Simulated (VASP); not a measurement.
# Ba2CuTeO6: single point with r2SCAN

Ba2CuTeO6:

```
CELL_PARAMETERS angstrom
0.00000 5.61919 0.00000
5.61919 0.00000 0.00000
2.80960 2.80960 -4.34363
ATOMIC_POSITIONS crystal
Cu 0.00000 0.00000 0.00000
O 0.24400 0.26300 0.00000
O 0.26300 0.75600 0.00000
O 0.75600 0.73700 0.00000
O 0.73700 0.24400 0.00000
O 0.28100 0.28100 0.43800
O 0.71900 0.71900 0.56200
Te 0.50000 0.50000 0.00000
Ba 0.75000 0.25000 0.50000
Ba 0.25000 0.75000 0.50000
```

| Quantity | Value |
| --- | --- |
| Program | VASP 6.6.1 |
| Task | single point |
| Functional | r2SCAN |
| Potentials or basis | VASP PAW PBE potentials, release 64 (Cu, O, Te, Ba_sv) |
| Cutoff | 520 eV |
| k mesh | 6 × 6 × 6 |
| Occupations | tetrahedron |
| Spin | no spin polarisation |
| Dipole correction | no |
| Further INCAR settings | ALGO = Normal; EDIFF = 1e-06; NBANDS = 48 |

* Pressure: 0.5 GPa
* Largest force: 0.232 eV/Å
* Band gap on the k mesh: zero (an odd number of electrons rules out a gap without spin polarisation)

Forces in eV/Å, atoms in the order of the input:
```
Cu   0.000  0.000  0.000
O   -0.146 -0.073  0.000
O    0.073 -0.146  0.000
O    0.146  0.073  0.000
O   -0.073  0.146  0.000
O    0.000  0.000 -0.232
O    0.000  0.000  0.232
Te   0.000  0.000  0.000
Ba   0.000  0.000  0.000
Ba   0.000  0.000  0.000
```

Stress tensor (GPa, compression positive):
```
-0.07  0.00  0.00
 0.00 -0.07  0.00
 0.00  0.00  1.78
```

Levels at points of the mesh, in eV from the Fermi level:
| k point | band 34 | band 35 | band 36 | band 37 | band 38 | band 39 |
| --- | --- | --- | --- | --- | --- | --- |
| (0.00, 0.00, 0.00) | -0.60 | -0.49 | -0.35 | 0.66 | 1.75 | 4.60 |
| (0.50, 0.00, 0.00) | -0.98 | -0.93 | -0.59 | -0.02 | 3.82 | 5.61 |
| (0.50, 0.50, 0.00) | -0.68 | -0.67 | -0.64 | 0.03 | 4.94 | 6.84 |
| (0.00, 0.00, 0.50) | -0.67 | -0.67 | -0.48 | 0.66 | 4.18 | 6.07 |

Run time: 18 min on 1 thread of Intel(R) Xeon(R) Platinum 8488C (Sapphire Rapids), on a shared host, peak memory 0.45 GiB.

Caveat: the PAW data sets were made with another functional, which shifts forces and pressure a little; spin-orbit coupling is left out, which moves the levels of the heavy elements; an odd number of electrons without spin polarisation forces a metal; a magnetic or distorted state may lie lower; semilocal functionals often make such compounds metallic where correlation or magnetic order opens a gap, which also shifts bond lengths; tetrahedron occupations give inexact forces and stress in metals. With open d or f shells a metallic result of r2SCAN can be an artefact of self-interaction; +U or a hybrid may open a gap.
